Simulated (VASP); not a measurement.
# HfOs (P4/mmm) in VASP: notebook, part 2 of 3

VASP 6.6.1. The steps go on from the part before.

**3. Electric field gradients, PBEsol (equal xx and yy strain of -1 %)**

INCAR reads:

```
SYSTEM = HfOs
PREC = Accurate
ENCUT = 520
EDIFF = 1E-8
ISMEAR = -1
SIGMA = 0.05
LREAL = .False.
LASPH = .True.
NELM = 100
ALGO = Normal
ISIF = 2
LWAVE = .False.
LCHARG = .False.
GGA = PS
LEFG = .True.
NBANDS = 16
```

KPOINTS reads:

```
Automatic mesh
0
Gamma
  10 10 10
  0 0 0
```

POSCAR reads:

```
HfOs
1.0
    3.2066100000      0.0000000000      0.0000000000
    0.0000000000      3.2066100000      0.0000000000
    0.0000000000      0.0000000000      3.2390000000
Hf Os
1 1
Direct
    0.0000000000      0.0000000000      0.0000000000
    0.5000000000      0.5000000000      0.5000000000
```

Potentials or basis: VASP PAW PBE potentials, release 64 (Hf_pv, Os).

Run with:

```bash
> cat potpaw_PBE.64/Hf_pv/POTCAR potpaw_PBE.64/Os/POTCAR > POTCAR
> mpirun -np 1 vasp_std > vasp.out
```

OUTCAR:

```text
SYSTEM = HfOs
   PREC = Accurate
   ENCUT = 520
   EDIFF = 1E-8
   ISMEAR = -1
   LREAL = .False.
   LASPH = .True.
   NELM = 100
   ISIF = 2
   GGA = PS

 ion  position               nearest neighbor table
   1  0.000  0.000  0.000-   2 2.79   2 2.79   2 2.79   2 2.79   2 2.79   2 2.79   2 2.79   2 2.79

   2  0.500  0.500  0.500-   1 2.79   1 2.79   1 2.79   1 2.79   1 2.79   1 2.79   1 2.79   1 2.79

  LATTYP: Found a simple tetragonal cell.
 ALAT       =     3.2066100000
 C/A-ratio  =     1.0101010101

  Lattice vectors:

 A1 = (   3.2066100000,   0.0000000000,   0.0000000000)
 A2 = (   0.0000000000,   3.2066100000,   0.0000000000)
 A3 = (   0.0000000000,   0.0000000000,   3.2390000000)

Analysis of symmetry for initial positions (statically):
=====================================================================
 Subroutine PRICEL returns:
 Original cell was already a primitive cell.

 Routine SETGRP: Setting up the symmetry group for a
 simple tetragonal supercell.

 Subroutine GETGRP returns: Found 16 space group operations
 (whereof 16 operations were pure point group operations)
 out of a pool of 16 trial point group operations.

The static configuration has the point symmetry D_4h.

Analysis of symmetry for dynamics (positions and initial velocities):
=====================================================================
 Subroutine PRICEL returns:
 Original cell was already a primitive cell.

 Routine SETGRP: Setting up the symmetry group for a
 simple tetragonal supercell.

 Subroutine GETGRP returns: Found 16 space group operations
 (whereof 16 operations were pure point group operations)
 out of a pool of 16 trial point group operations.

The dynamic configuration has the point symmetry D_4h.

 Subroutine INISYM returns: Found 16 space group operations
 (whereof 16 operations are pure point group operations),
 and found     1 'primitive' translations

----------------------------------------------------------------------------------------

                                     Primitive cell

  volume of cell :      33.3045

  direct lattice vectors                    reciprocal lattice vectors
     3.206610000  0.000000000  0.000000000     0.311855823  0.000000000  0.000000000
     0.000000000  3.206610000  0.000000000     0.000000000  0.311855823  0.000000000
     0.000000000  0.000000000  3.239000000     0.000000000  0.000000000  0.308737265

  length of vectors
     3.206610000  3.206610000  3.239000000     0.311855823  0.311855823  0.308737265

  position of ions in fractional coordinates (direct lattice)
     0.000000000  0.000000000  0.000000000
     0.500000000  0.500000000  0.500000000

  ion indices of the primitive-cell ions
   primitive index   ion index
                 1           1
                 2           2

----------------------------------------------------------------------------------------

 KPOINTS: Automatic mesh

Automatic generation of k-mesh.
 Grid dimensions read from file:
 generate k-points for:   10   10   10

 Generating k-lattice:
[... 71 lines left out ...]
   TEBEG  =    0.0;   TEEND  =   0.0 temperature during run
   PSTRESS=    0.0 pullay stress
   NELECT =      18.0000    total number of electrons
   NUPDOWN=      -1.0000    fix difference up-down
   EMIN   =  10.00;   EMAX   =-10.00  energy-range for DOS
   EFERMI =   0.00;   METHOD = LEGACY
   ISMEAR =    -1;   SIGMA  =   0.05  broadening in eV -4-tet -1-fermi 0-gaus
   EFERMI_NEDOS =   21; number of points for ismear=-14 and -15
   IALGO  =     38    algorithm
   IMIX   =      4    mixing-type and parameters
     AMIX     =   0.40;   BMIX     =  1.00
     AMIX_MAG =   1.60;   BMIX_MAG =  1.00
  volume/ion in A,a.u.               =      16.65       112.38
  Fermi-wavevector in a.u.,A,eV,Ry     =   1.333515  2.519978 24.194729  1.778262
  Thomas-Fermi vector in A             =   2.462367
   LORBIT       =      0    0 simple, 1 ext, 2 COOP (PROOUT), +10 PAW based schemes
   GGA     = PS    functional components
   LHFCALC =     F    Hartree Fock is set to
   AEXX    =    0.0000 exact exchange contribution
   IVDW    =     0    specifies the selected vdW correction
   LEPSILON=     F    determine dielectric tensor
   LRPA    =     F    only Hartree local field effects (RPA)
 non-spin polarized calculation
  energy-cutoff  :      520.00
  volume of cell :       33.30
 maximum number of plane-waves:       920
 NGX is ok and might be reduce to    24
   NGX = 11   NGY = 11   NGZ = 13

 number of electron      18.0000000 magnetization

 Free energy of the ion-electron system (eV)
  ---------------------------------------------------
  ext. energy  EPLUGINS =         0.00000000
  ---------------------------------------------------
  free energy    TOTEN  =       -24.14308955 eV

  energy without entropy =      -24.13995790  energy(sigma->0) =      -24.14152373

 E-fermi :   7.2012     XC(G=0): -12.9780

 val. band max:        7.1263631176   @ k =   0.4000   0.1000   0.0000
 cond. band min:       7.2061718001   @ k =   0.1000   0.1000   0.5000
 fundamental gap:      0.0798086825
 Fermi energy:         7.2012054158

 k-point     1 :       0.0000    0.0000    0.0000
  band No.  band energies     occupation
      1     -23.0787      2.00000
      2     -23.0665      2.00000
      3     -23.0665      2.00000
      4      -1.9994      2.00000
      5       1.6511      2.00000
      6       1.6808      2.00000
[... 433 lines left out ...]
      3     -23.0581      2.00000
      4      -0.8857      2.00000
      5       2.2038      2.00000
      6       2.4546      2.00000
[... 8 lines left out ...]
     15      14.1437      0.00000
     16      17.9534      0.00000

 [... further k-points ...]

------------------------ aborting loop because EDIFF is reached ----------------------------------------

  FORCE on cell =-STRESS in cart. coord.  units (eV):
  Direction    XX          YY          ZZ          XY          YZ          ZX
  --------------------------------------------------------------------------------------
  -------------------------------------------------------------------------------------
  Total        0.2515006      0.2515006     -0.3855208      0.0000000      0.0000000      0.0000000
  in kB       12.0989155     12.0989155    -18.5462098      0.0000000      0.0000000      0.0000000
  external PRESSURE =       1.8838737 kB  Pullay stress =       0.0000000 kB

 VOLUME and BASIS-vectors are now :
 -----------------------------------------------------------------------------
  energy-cutoff  :      520.00
  volume of cell :       33.30
      direct lattice vectors                 reciprocal lattice vectors
     3.206610000  0.000000000  0.000000000     0.311855823  0.000000000  0.000000000
     0.000000000  3.206610000  0.000000000     0.000000000  0.311855823  0.000000000
     0.000000000  0.000000000  3.239000000     0.000000000  0.000000000  0.308737265

 POSITION                                       TOTAL-FORCE (eV/Angst)
 -----------------------------------------------------------------------------------
      0.00000      0.00000      0.00000         0.000000      0.000000      0.000000
      1.60330      1.60330      1.61950         0.000000      0.000000      0.000000
 -----------------------------------------------------------------------------------
    total drift:                                0.000000      0.000000     -0.000000

  FREE ENERGIE OF THE ION-ELECTRON SYSTEM (eV)
  ---------------------------------------------------
  free  energy   TOTEN  =       -24.1430895523 eV

  energy  without entropy=      -24.1399579030  energy(sigma->0) =      -24.14152373

 Electric field gradients (V/A^2)
---------------------------------------------------------------------
 ion       V_xx      V_yy      V_zz      V_xy      V_xz      V_yz
---------------------------------------------------------------------
   1       0.976     0.976    -1.953     0.000     0.000     0.000
   2     -12.982   -12.982    25.965    -0.000     0.000    -0.000
---------------------------------------------------------------------

 Electric field gradients after diagonalization (V/A^2)
 (convention: |V_zz| > |V_xx| > |V_yy|)
----------------------------------------------------------------------
 ion       V_xx      V_yy      V_zz     asymmetry (V_yy - V_xx)/ V_zz
----------------------------------------------------------------------
   1       0.976     0.976    -1.953       0.000
   2     -12.982   -12.982    25.965       0.000
----------------------------------------------------------------------

           NMR quadrupolar parameters

 Cq : quadrupolar parameter    Cq=e*Q*V_zz/h
 eta: asymmetry parameters     (V_yy - V_xx)/ V_zz
 Q  : nuclear electric quadrupole moment in mb (millibarn)
----------------------------------------------------------------------
 ion       Cq(MHz)       eta       Q (mb)
----------------------------------------------------------------------
   1      -0.005       0.000       1.000
   2       0.063       0.000       1.000
----------------------------------------------------------------------
```

OSZICAR:

```text
N       E                     dE             d eps       ncg     rms          rms(c)
DAV:   1     0.672909807991E+02    0.67291E+02   -0.92289E+03  4032   0.108E+03
DAV:   2    -0.222853906960E+02   -0.89576E+02   -0.81457E+02  4896   0.285E+02
DAV:   3    -0.251118651888E+02   -0.28265E+01   -0.27948E+01  5104   0.379E+01
DAV:   4    -0.251354227881E+02   -0.23558E-01   -0.23552E-01  4904   0.417E+00
DAV:   5    -0.251357382880E+02   -0.31550E-03   -0.31549E-03  5232   0.393E-01    0.717E+01
DAV:   6    -0.244107878847E+02    0.72495E+00   -0.10544E+00  5424   0.741E+00    0.381E+01
DAV:   7    -0.242512318081E+02    0.15956E+00   -0.92575E-01  5144   0.681E+00    0.129E+01
DAV:   8    -0.241474946341E+02    0.10374E+00   -0.32945E-01  5472   0.445E+00    0.163E+00
DAV:   9    -0.241431666678E+02    0.43280E-02   -0.27840E-02  5152   0.131E+00    0.794E-01
DAV:  10    -0.241430874097E+02    0.79258E-04   -0.50036E-04  5064   0.174E-01    0.672E-02
DAV:  11    -0.241430898906E+02   -0.24809E-05   -0.12527E-05  5272   0.311E-02    0.102E-01
DAV:  12    -0.241430895833E+02    0.30726E-06   -0.48483E-06  5528   0.167E-02    0.862E-03
DAV:  13    -0.241430896425E+02   -0.59160E-07   -0.29921E-07  5120   0.435E-03    0.928E-03
DAV:  14    -0.241430895597E+02    0.82755E-07   -0.38635E-08  5000   0.148E-03    0.190E-03
DAV:  15    -0.241430895523E+02    0.74160E-08   -0.31770E-09  3024   0.474E-04
   1 F= -.24143090E+02 E0= -.24141524E+02  d E =-.313165E-02
```

stdout:

```text
POSCAR found type information on POSCAR HfOs
 POSCAR found :  2 types and       2 ions
 scaLAPACK will be used
 -----------------------------------------------------------------------------
|                                                                             |
|                                                                             |
|     You enforced a specific xc type in the INCAR file but a different       |
|     I HOPE YOU KNOW WHAT YOU ARE DOING!                                     |
|                                                                             |
 -----------------------------------------------------------------------------

 LDA part: xc-table for (Slater+PW92), standard interpolation
 POSCAR, INCAR and KPOINTS ok, starting setup
 FFT: planning ... GRIDC
 FFT: planning ... GRID_SOFT
 FFT: planning ... GRID
 WAVECAR not read
 entering main loop
ion   1

ion   2
```

Wall time 17 s (1 thread of Intel Xeon 6975P-C (Granite Rapids), shared host); peak memory 0.19 GiB.

What came out:

- Free energy: -24.1431 eV
- Pressure: 0.2 GPa
- Band gap on the k mesh: zero (bands 9 and 10 overlap by 1.51 eV)
- Largest electric field gradient by atom: Hf -2.0; Os +26.0 V/Å²

Levels at points of the mesh, in eV from the Fermi level:
```tsv
k point	band 7	band 8	band 9	band 10	band 11	band 12
(0.00, 0.00, 0.00)	-1.70	-1.70	-1.60	2.42	2.57	6.16
(0.50, 0.00, 0.00)	-1.91	-1.83	-1.04	-0.75	1.11	1.22
(0.50, 0.50, 0.00)	-3.58	0.54	0.75	0.92	0.92	3.44
(0.00, 0.00, 0.50)	-1.82	-1.82	-1.10	-0.69	0.91	1.39
(0.50, 0.00, 0.50)	-3.46	0.42	0.65	0.84	0.84	3.24
(0.50, 0.50, 0.50)	-2.21	-2.13	-2.13	0.54	0.63	4.28
```

Electric field gradients, principal values (V/Å²):
```
atom    least   middle  greatest (by size)
1 Hf    0.976    0.976              -1.953
2 Os  -12.982  -12.982              25.965
```

Caveat: the cell differs from its parent crystal (equal xx and yy strain of -1 %); without QUAD_EFG the Cq values of the log hold for a quadrupole moment of 1 mb, not for the nuclei; the PAW data sets were made with another functional, which shifts forces and pressure a little; spin-orbit coupling is left out, which moves the levels of the heavy elements.

(Part 2 of 3 ends here.)
